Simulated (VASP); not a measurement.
# LuAs (Fm-3m) in VASP: a series of runs

LuAs is run at these levels: r2SCAN; tasks: single point.

Everything below comes from runs of VASP 6.6.1. Logs are shortened: lines on timing, memory, paths and dates and some standing lists are left out, and cuts for length are marked.

### 1 The cell of the first run

It takes space group Fm-3m (No. 225, cubic). Conventional cell: a = 5.677 Å, b = 5.677 Å, c = 5.677 Å, α = 90.00°, β = 90.00°, γ = 90.00°. Lu (site symmetry m-3m) has 6 As at 2.84 Å within 3.7 Å. As (site symmetry m-3m) has 6 Lu at 2.84 Å within 3.7 Å.

### 2 Single point, r2SCAN

POSCAR

```
LuAs
1.0
    0.0000000000      2.8383593874      2.8383593874
    2.8383593874      0.0000000000      2.8383593874
    2.8383593874      2.8383593874      0.0000000000
Lu As
1 1
Direct
    0.5000000000      0.5000000000      0.5000000000
    0.0000000000      0.0000000000      0.0000000000
```

INCAR.step1

```
SYSTEM = LuAs
PREC = Accurate ; ENCUT = 520
ISMEAR = -1 ; SIGMA = 0.05
LREAL = .FALSE. ; LASPH = .TRUE.
NELM = 60 ; NBANDS = 22
GGA = PE ; ALGO = Normal
EDIFF = 1E-4 ; LWAVE = .TRUE.
LCHARG = .FALSE.
```

INCAR.step2

```
SYSTEM = LuAs
PREC = Accurate ; ENCUT = 520
EDIFF = 1E-6 ; ISMEAR = -1
SIGMA = 0.05 ; LREAL = .FALSE.
LASPH = .TRUE. ; NELM = 60
ALGO = Normal ; ISIF = 2
LWAVE = .FALSE. ; LCHARG = .FALSE.
METAGGA = R2SCAN ; LMIXTAU = .TRUE.
NBANDS = 22 ; ISTART = 1
```

KPOINTS

```
Automatic mesh
0
G
  10 10 10
  0 0 0
```

Potentials or basis: VASP PAW PBE potentials, release 64 (Lu, As).

Run with:

```console
$ cat potpaw_PBE.64/Lu/POTCAR potpaw_PBE.64/As/POTCAR > POTCAR
$ cp INCAR.step1 INCAR
$ mpirun -np 1 vasp_std > vasp.out
$ cp INCAR.step2 INCAR
$ mpirun -np 1 vasp_std > vasp.out
```

OUTCAR:

```text
SYSTEM = LuAs
   PREC = Accurate
   ENCUT = 520
   EDIFF = 1E-6
   ISMEAR = -1
   LREAL = .FALSE.
   LASPH = .TRUE.
   NELM = 60
   ISIF = 2
   METAGGA = R2SCAN
   ISTART = 1

 ion  position               nearest neighbor table
   1  0.500  0.500  0.500-   2 2.84   2 2.84   2 2.84   2 2.84   2 2.84   2 2.84
   2  0.000  0.000  0.000-   1 2.84   1 2.84   1 2.84   1 2.84   1 2.84   1 2.84

  LATTYP: Found a face centered cubic cell.
 ALAT       =     5.6767187748

  Lattice vectors:

 A1 = (   0.0000000000,   2.8383593874,   2.8383593874)
 A2 = (   2.8383593874,   0.0000000000,   2.8383593874)
 A3 = (   2.8383593874,   2.8383593874,   0.0000000000)

Analysis of symmetry for initial positions (statically):
=====================================================================
 Subroutine PRICEL returns:
 Original cell was already a primitive cell.

 Routine SETGRP: Setting up the symmetry group for a
 face centered cubic supercell.

 Subroutine GETGRP returns: Found 48 space group operations
 (whereof 48 operations were pure point group operations)
 out of a pool of 48 trial point group operations.

The static configuration has the point symmetry O_h .

Analysis of symmetry for dynamics (positions and initial velocities):
=====================================================================
 Subroutine PRICEL returns:
 Original cell was already a primitive cell.

 Routine SETGRP: Setting up the symmetry group for a
 face centered cubic supercell.

 Subroutine GETGRP returns: Found 48 space group operations
 (whereof 48 operations were pure point group operations)
 out of a pool of 48 trial point group operations.

The dynamic configuration has the point symmetry O_h .

 Subroutine INISYM returns: Found 48 space group operations
 (whereof 48 operations are pure point group operations),
 and found     1 'primitive' translations

----------------------------------------------------------------------------------------

                                     Primitive cell

  volume of cell :      45.7333

  direct lattice vectors                    reciprocal lattice vectors
     0.000000000  2.838359387  2.838359387    -0.176158101  0.176158101  0.176158101
     2.838359387  0.000000000  2.838359387     0.176158101 -0.176158101  0.176158101
     2.838359387  2.838359387  0.000000000     0.176158101  0.176158101 -0.176158101

  length of vectors
     4.014046341  4.014046341  4.014046341     0.305114781  0.305114781  0.305114781

  position of ions in fractional coordinates (direct lattice)
     0.500000000  0.500000000  0.500000000
     0.000000000  0.000000000  0.000000000

  ion indices of the primitive-cell ions
   primitive index   ion index
                 1           1
                 2           2

----------------------------------------------------------------------------------------

 KPOINTS: Automatic mesh

Automatic generation of k-mesh.
 Grid dimensions read from file:
 generate k-points for:   10   10   10

 Generating k-lattice:

  Cartesian coordinates                     Fractional coordinates (reciprocal lattice)
    -0.017615810  0.017615810  0.017615810     0.100000000  0.000000000  0.000000000
     0.017615810 -0.017615810  0.017615810     0.000000000  0.100000000  0.000000000
     0.017615810  0.017615810 -0.017615810     0.000000000  0.000000000  0.100000000

  Length of vectors
     0.030511478  0.030511478  0.030511478

  Shift w.r.t. Gamma in fractional coordinates (k-lattice)
     0.000000000  0.000000000  0.000000000

 Subroutine IBZKPT returns following result:
 ===========================================

 Found     47 irreducible k-points:

 Following reciprocal coordinates:
            Coordinates               Weight
  0.000000  0.000000  0.000000      1.000000
  0.100000  0.000000  0.000000      8.000000
  0.200000  0.000000  0.000000      8.000000
  0.300000  0.000000  0.000000      8.000000
  0.400000  0.000000  0.000000      8.000000
  0.500000  0.000000  0.000000      4.000000
[... 16 lines left out ...]
  0.300000  0.300000  0.000000      6.000000
  0.400000  0.300000  0.000000     24.000000
 [... further k-points ...]
   k-points           NKPTS =     47   k-points in BZ     NKDIM =     47   number of bands    NBANDS=     22
   number of dos      NEDOS =    301   number of ions     NIONS =      2
   total plane-waves  NPLWV =  27000
   dimension x,y,z NGX =    30 NGY =   30 NGZ =   30
   dimension x,y,z NGXF=    60 NGYF=   60 NGZF=   60
   ions per type =               1   1
   NGX,Y,Z   is equivalent  to a cutoff of  12.42, 12.42, 12.42 a.u.
   NGXF,Y,Z  is equivalent  to a cutoff of  24.85, 24.85, 24.85 a.u.
 SYSTEM =  LuAs
   PREC   = accura    normal or accurate (medium, high low for compatibility)
   ISTART =      1    job   : 0-new  1-cont  2-samecut
   ICHARG =      0    charge: 1-file 2-atom 10-const
   ISPIN  =      1    spin polarized calculation?
   LNONCOLLINEAR =      F non collinear calculations
   LSORBIT =      F    spin-orbit coupling
   LASPH  =      T    aspherical Exc in radial PAW
   ENCUT  =  520.0 eV  38.22 Ry    6.18 a.u.   7.46  7.46  7.46*2*pi/ulx,y,z
   NELM   =     60;   NELMIN=  2; NELMDL=  0     # of ELM steps
   EDIFF  = 0.1E-05   stopping-criterion for ELM
   LREAL  =      F    real-space projection
   EDIFFG = 0.1E-04   stopping-criterion for IOM
   NSW    =      0    number of steps for IOM
   IBRION =     -1    ionic relax: 0-MD 1-quasi-New 2-CG
   NFREE  =      0    steps in history (QN), initial steepest desc. (CG)
   ISIF   =      2    stress and relaxation
   ISYM   =      2    0-nonsym 1-usesym 2-fastsym
   POTIM  = 0.5000    time-step for ionic-motion
   TEBEG  =    0.0;   TEEND  =   0.0 temperature during run
   PSTRESS=    0.0 pullay stress
   NELECT =      30.0000    total number of electrons
   NUPDOWN=      -1.0000    fix difference up-down
   EMIN   =  10.00;   EMAX   =-10.00  energy-range for DOS
   EFERMI =   0.00;   METHOD = LEGACY
   ISMEAR =    -1;   SIGMA  =   0.05  broadening in eV -4-tet -1-fermi 0-gaus
   EFERMI_NEDOS =   21; number of points for ismear=-14 and -15
   IALGO  =     38    algorithm
   IMIX   =      4    mixing-type and parameters
     AMIX     =   0.40;   BMIX     =  1.00
     AMIX_MAG =   1.60;   BMIX_MAG =  1.00
  volume/ion in A,a.u.               =      22.87       154.31
  Fermi-wavevector in a.u.,A,eV,Ry     =   1.422453  2.688046 27.529647  2.023372
  Thomas-Fermi vector in A             =   2.543155
   LORBIT       =      0    0 simple, 1 ext, 2 COOP (PROOUT), +10 PAW based schemes
   METAGGA = R2SCAN    functional components
   LHFCALC =     F    Hartree Fock is set to
   AEXX    =    0.0000 exact exchange contribution
   IVDW    =     0    specifies the selected vdW correction
   LEPSILON=     F    determine dielectric tensor
   LRPA    =     F    only Hartree local field effects (RPA)
 non-spin polarized calculation
  energy-cutoff  :      520.00
  volume of cell :       45.73
 maximum number of plane-waves:      1251
 NGX is ok and might be reduce to    30
   NGX = 15   NGY = 15   NGZ = 15

 number of electron      30.0000006 magnetization

 Free energy of the ion-electron system (eV)
  ---------------------------------------------------
  ext. energy  EPLUGINS =         0.00000000
  ---------------------------------------------------
  free energy    TOTEN  =       -56.16842814 eV

  energy without entropy =      -56.16697570  energy(sigma->0) =      -56.16770192

 E-fermi :   3.6765     XC(G=0): -11.4375

 val. band max:        3.6479767543   @ k =   0.1000   0.1000   0.0000
 cond. band min:       3.9107466839   @ k =   0.3000   0.3000   0.0000
 fundamental gap:      0.2627699296
 Fermi energy:         3.6764562300

 k-point     1 :       0.0000    0.0000    0.0000
  band No.  band energies     occupation
      1     -54.1991      2.00000
      2     -24.1739      2.00000
      3     -24.1738      2.00000
      4     -24.1738      2.00000
      5      -8.4328      2.00000
      6      -1.4621      2.00000
[... 14 lines left out ...]
     21       7.7887      0.00000
     22      12.4331      0.00000

 k-point     2 :       0.1000    0.0000    0.0000
  band No.  band energies     occupation
      1     -54.1987      2.00000
      2     -24.1873      2.00000
      3     -24.1750      2.00000
      4     -24.1749      2.00000
      5      -8.3045      2.00000
      6      -1.4651      2.00000
[... 14 lines left out ...]
     21       8.5957      0.00000
     22      12.8532      0.00000

 k-point     3 :       0.2000    0.0000    0.0000
  band No.  band energies     occupation
      1     -54.1978      2.00000
      2     -24.2223      2.00000
      3     -24.1777      2.00000
      4     -24.1776      2.00000
      5      -7.9422      2.00000
      6      -1.4736      2.00000
[... 14 lines left out ...]
     21      10.1470      0.00000
     22      13.5246      0.00000

 k-point     4 :       0.3000    0.0000    0.0000
  band No.  band energies     occupation
      1     -54.1966      2.00000
      2     -24.2650      2.00000
      3     -24.1811      2.00000
      4     -24.1810      2.00000
      5      -7.4223      2.00000
      6      -1.4858      2.00000
[... 14 lines left out ...]
     21      10.6588      0.00000
     22      13.6172      0.00000

 k-point     5 :       0.4000    0.0000    0.0000
  band No.  band energies     occupation
      1     -54.1957      2.00000
      2     -24.2991      2.00000
      3     -24.1838      2.00000
      4     -24.1837      2.00000
      5      -6.9061      2.00000
      6      -1.5082      2.00000
[... 14 lines left out ...]
     21      11.2640      0.00000
     22      12.9954      0.00000

 k-point     6 :       0.5000    0.0000    0.0000
  band No.  band energies     occupation
      1     -54.1953      2.00000
      2     -24.3120      2.00000
      3     -24.1848      2.00000
      4     -24.1847      2.00000
      5      -6.6715      2.00000
      6      -1.5770      2.00000
[... 14 lines left out ...]
     21      11.3406      0.00000
     22      12.9457      0.00000

 k-point     7 :       0.1000    0.1000    0.0000
  band No.  band energies     occupation
      1     -54.1986      2.00000
      2     -24.1858      2.00000
      3     -24.1783      2.00000
      4     -24.1782      2.00000
      5      -8.2658      2.00000
      6      -1.4602      2.00000
[... 324 lines left out ...]
      6      -1.4455      2.00000
[... 14 lines left out ...]
     21      11.0126      0.00000
     22      13.5072      0.00000

 k-point    21 :      -0.3000    0.2000    0.0000
  band No.  band energies     occupation
      1     -54.1953      2.00000
      2     -24.2769      2.00000
      3     -24.2187      2.00000
      4     -24.1850      2.00000
      5      -6.9453      2.00000
      6      -1.4535      2.00000
[... 14 lines left out ...]
     21      12.5438      0.00000
     22      13.4338      0.00000

 k-point    22 :      -0.2000    0.2000    0.0000
  band No.  band energies     occupation
      1     -54.1962      2.00000
      2     -24.2564      2.00000
      3     -24.2082      2.00000
      4     -24.1790      2.00000
      5      -7.3253      2.00000
      6      -1.4650      2.00000
[... 14 lines left out ...]
     21      11.5905      0.00000
     22      13.7482      0.00000

 k-point    23 :       0.3000    0.3000    0.0000
  band No.  band energies     occupation
      1     -54.1957      2.00000
      2     -24.2508      2.00000
      3     -24.2041      2.00000
      4     -24.2040      2.00000
      5      -7.3915      2.00000
      6      -1.4407      2.00000
[... 14 lines left out ...]
     21      11.2923      0.00000
     22      14.9462      0.00000

 k-point    24 :       0.4000    0.3000    0.0000
  band No.  band energies     occupation
      1     -54.1950      2.00000
      2     -24.2680      2.00000
      3     -24.2124      2.00000
      4     -24.2088      2.00000
      5      -7.1710      2.00000
      6      -1.4419      2.00000
[... 14 lines left out ...]
     21      10.3289      0.00000
     22      14.2470      0.00000

 [... further k-points ...]

------------------------ aborting loop because EDIFF is reached ----------------------------------------

  FORCE on cell =-STRESS in cart. coord.  units (eV):
  Direction    XX          YY          ZZ          XY          YZ          ZX
  --------------------------------------------------------------------------------------
  -------------------------------------------------------------------------------------
  Total        0.1579352      0.1579352      0.1579352      0.0000000      0.0000000     -0.0000000
  in kB        5.5329579      5.5329579      5.5329579      0.0000000      0.0000000     -0.0000000
  external PRESSURE =       5.5329579 kB  Pullay stress =       0.0000000 kB

 VOLUME and BASIS-vectors are now :
 -----------------------------------------------------------------------------
  energy-cutoff  :      520.00
  volume of cell :       45.73
      direct lattice vectors                 reciprocal lattice vectors
     0.000000000  2.838359387  2.838359387    -0.176158101  0.176158101  0.176158101
     2.838359387  0.000000000  2.838359387     0.176158101 -0.176158101  0.176158101
     2.838359387  2.838359387  0.000000000     0.176158101  0.176158101 -0.176158101

 POSITION                                       TOTAL-FORCE (eV/Angst)
 -----------------------------------------------------------------------------------
      2.83836      2.83836      2.83836        -0.000000      0.000000     -0.000000
      0.00000      0.00000      0.00000         0.000000      0.000000      0.000000
 -----------------------------------------------------------------------------------
    total drift:                                0.000000     -0.000000      0.000000

  FREE ENERGIE OF THE ION-ELECTRON SYSTEM (eV)
  ---------------------------------------------------
  free  energy   TOTEN  =       -56.1684281401 eV

  energy  without entropy=      -56.1669756951  energy(sigma->0) =      -56.16770192
```

Wall time 2 min (1 thread of Intel Xeon Platinum 8559C (Emerald Rapids), shared host); peak memory 0.21 GiB.

Results:

| Property | Result |
| --- | --- |
| Free energy | -56.1684 eV |
| Pressure | 0.6 GPa |
| Band gap on the k mesh | zero (bands 15 and 16 overlap by 0.82 eV) |

Levels at points of the mesh, in eV from the Fermi level:
```tsv
k point	band 12	band 13	band 14	band 15	band 16	band 17	band 18	band 19
(0.00, 0.00, 0.00)	-5.05	0.50	0.50	0.50	1.74	1.74	1.74	2.57
(0.50, 0.00, 0.00)	-5.05	-5.04	-2.29	-2.29	4.15	4.51	4.51	4.63
(0.50, 0.50, 0.00)	-5.06	-3.52	-1.05	-1.05	-0.32	3.39	3.76	5.43
```

Caveat: the PAW data sets were made with another functional, which shifts forces and pressure a little; spin-orbit coupling is left out, which moves the levels of the heavy elements.

### 3 Single point, r2SCAN

POSCAR

```
LuAs
1.0
    0.0000000000      2.8382894088      2.8382894088
    2.8382894088      0.0000000000      2.8382894088
    2.8382894088      2.8382894088      0.0000000000
Lu As
1 1
Direct
    0.5000000000      0.5000000000      0.5000000000
    0.0000000000      0.0000000000      0.0000000000
```

INCAR.step1

```
SYSTEM = LuAs
ALGO     = Normal         ! electronic algorithm
EDIFF    = 1E-4           ! SCF threshold, eV
ENCUT    = 520            ! plane-wave cutoff, eV
GGA      = PE             ! functional
ISMEAR   = -1             ! smearing method
LASPH    = .TRUE.         ! aspherical terms in the spheres
LCHARG   = .FALSE.        ! write CHGCAR
LREAL    = .FALSE.        ! projectors in reciprocal space
LWAVE    = .TRUE.         ! write WAVECAR
NBANDS   = 22             ! bands
NELM     = 80             ! most SCF steps
PREC     = Accurate       ! precision mode
SIGMA    = 0.05           ! smearing width, eV
```

INCAR.step2

```
SYSTEM = LuAs
ALGO     = Normal         ! electronic algorithm
EDIFF    = 1E-6           ! SCF threshold, eV
ENCUT    = 520            ! plane-wave cutoff, eV
ISIF     = 2              ! what is computed and relaxed
ISMEAR   = -1             ! smearing method
ISTART   = 1            
LASPH    = .TRUE.         ! aspherical terms in the spheres
LCHARG   = .FALSE.        ! write CHGCAR
LMIXTAU  = .TRUE.       
LREAL    = .FALSE.        ! projectors in reciprocal space
LWAVE    = .FALSE.        ! write WAVECAR
METAGGA  = R2SCAN         ! meta-GGA
NBANDS   = 22             ! bands
NELM     = 80             ! most SCF steps
PREC     = Accurate       ! precision mode
SIGMA    = 0.05           ! smearing width, eV
```

KPOINTS

```
k-points
0
G
  12 12 12
  0 0 0
```

Potentials or basis: VASP PAW PBE potentials, release 64 (Lu, As).

Run with:

```console
$ cat potpaw_PBE.64/Lu/POTCAR potpaw_PBE.64/As/POTCAR > POTCAR
$ cp INCAR.step1 INCAR
$ mpirun -np 1 vasp_std > vasp.out
$ cp INCAR.step2 INCAR
$ mpirun -np 1 vasp_std > vasp.out
```

It took 3.2 min on 1 thread of Intel Xeon Platinum 8559C (Emerald Rapids), shared host; peak memory 0.23 GiB.

It converged, with:

| Item | Value |
| --- | --- |
| Free energy | -56.1679 eV |
| Pressure | 0.5 GPa |
| Band gap on the k mesh | zero (bands 15 and 16 overlap by 0.82 eV) |

Levels at points of the mesh, in eV from the Fermi level:
| k point | band 11 | band 12 | band 13 | band 14 | band 15 | band 16 | band 17 | band 18 | band 19 | band 20 |
| --- | --- | --- | --- | --- | --- | --- | --- | --- | --- | --- |
| (0.00, 0.00, 0.00) | -5.12 | -5.12 | 0.43 | 0.43 | 0.43 | 1.67 | 1.67 | 1.67 | 2.49 | 2.49 |
| (0.50, 0.00, 0.00) | -5.13 | -5.12 | -5.11 | -2.36 | -2.36 | 4.08 | 4.44 | 4.44 | 4.56 | 7.59 |
| (0.50, 0.50, 0.00) | -5.14 | -5.13 | -3.59 | -1.12 | -1.12 | -0.40 | 3.32 | 3.69 | 5.35 | 5.35 |

Caveat: the PAW data sets were made with another functional, which shifts forces and pressure a little; spin-orbit coupling is left out, which moves the levels of the heavy elements.

The gap in the log of VASP goes by the Fermi energy; the results here count the filled bands.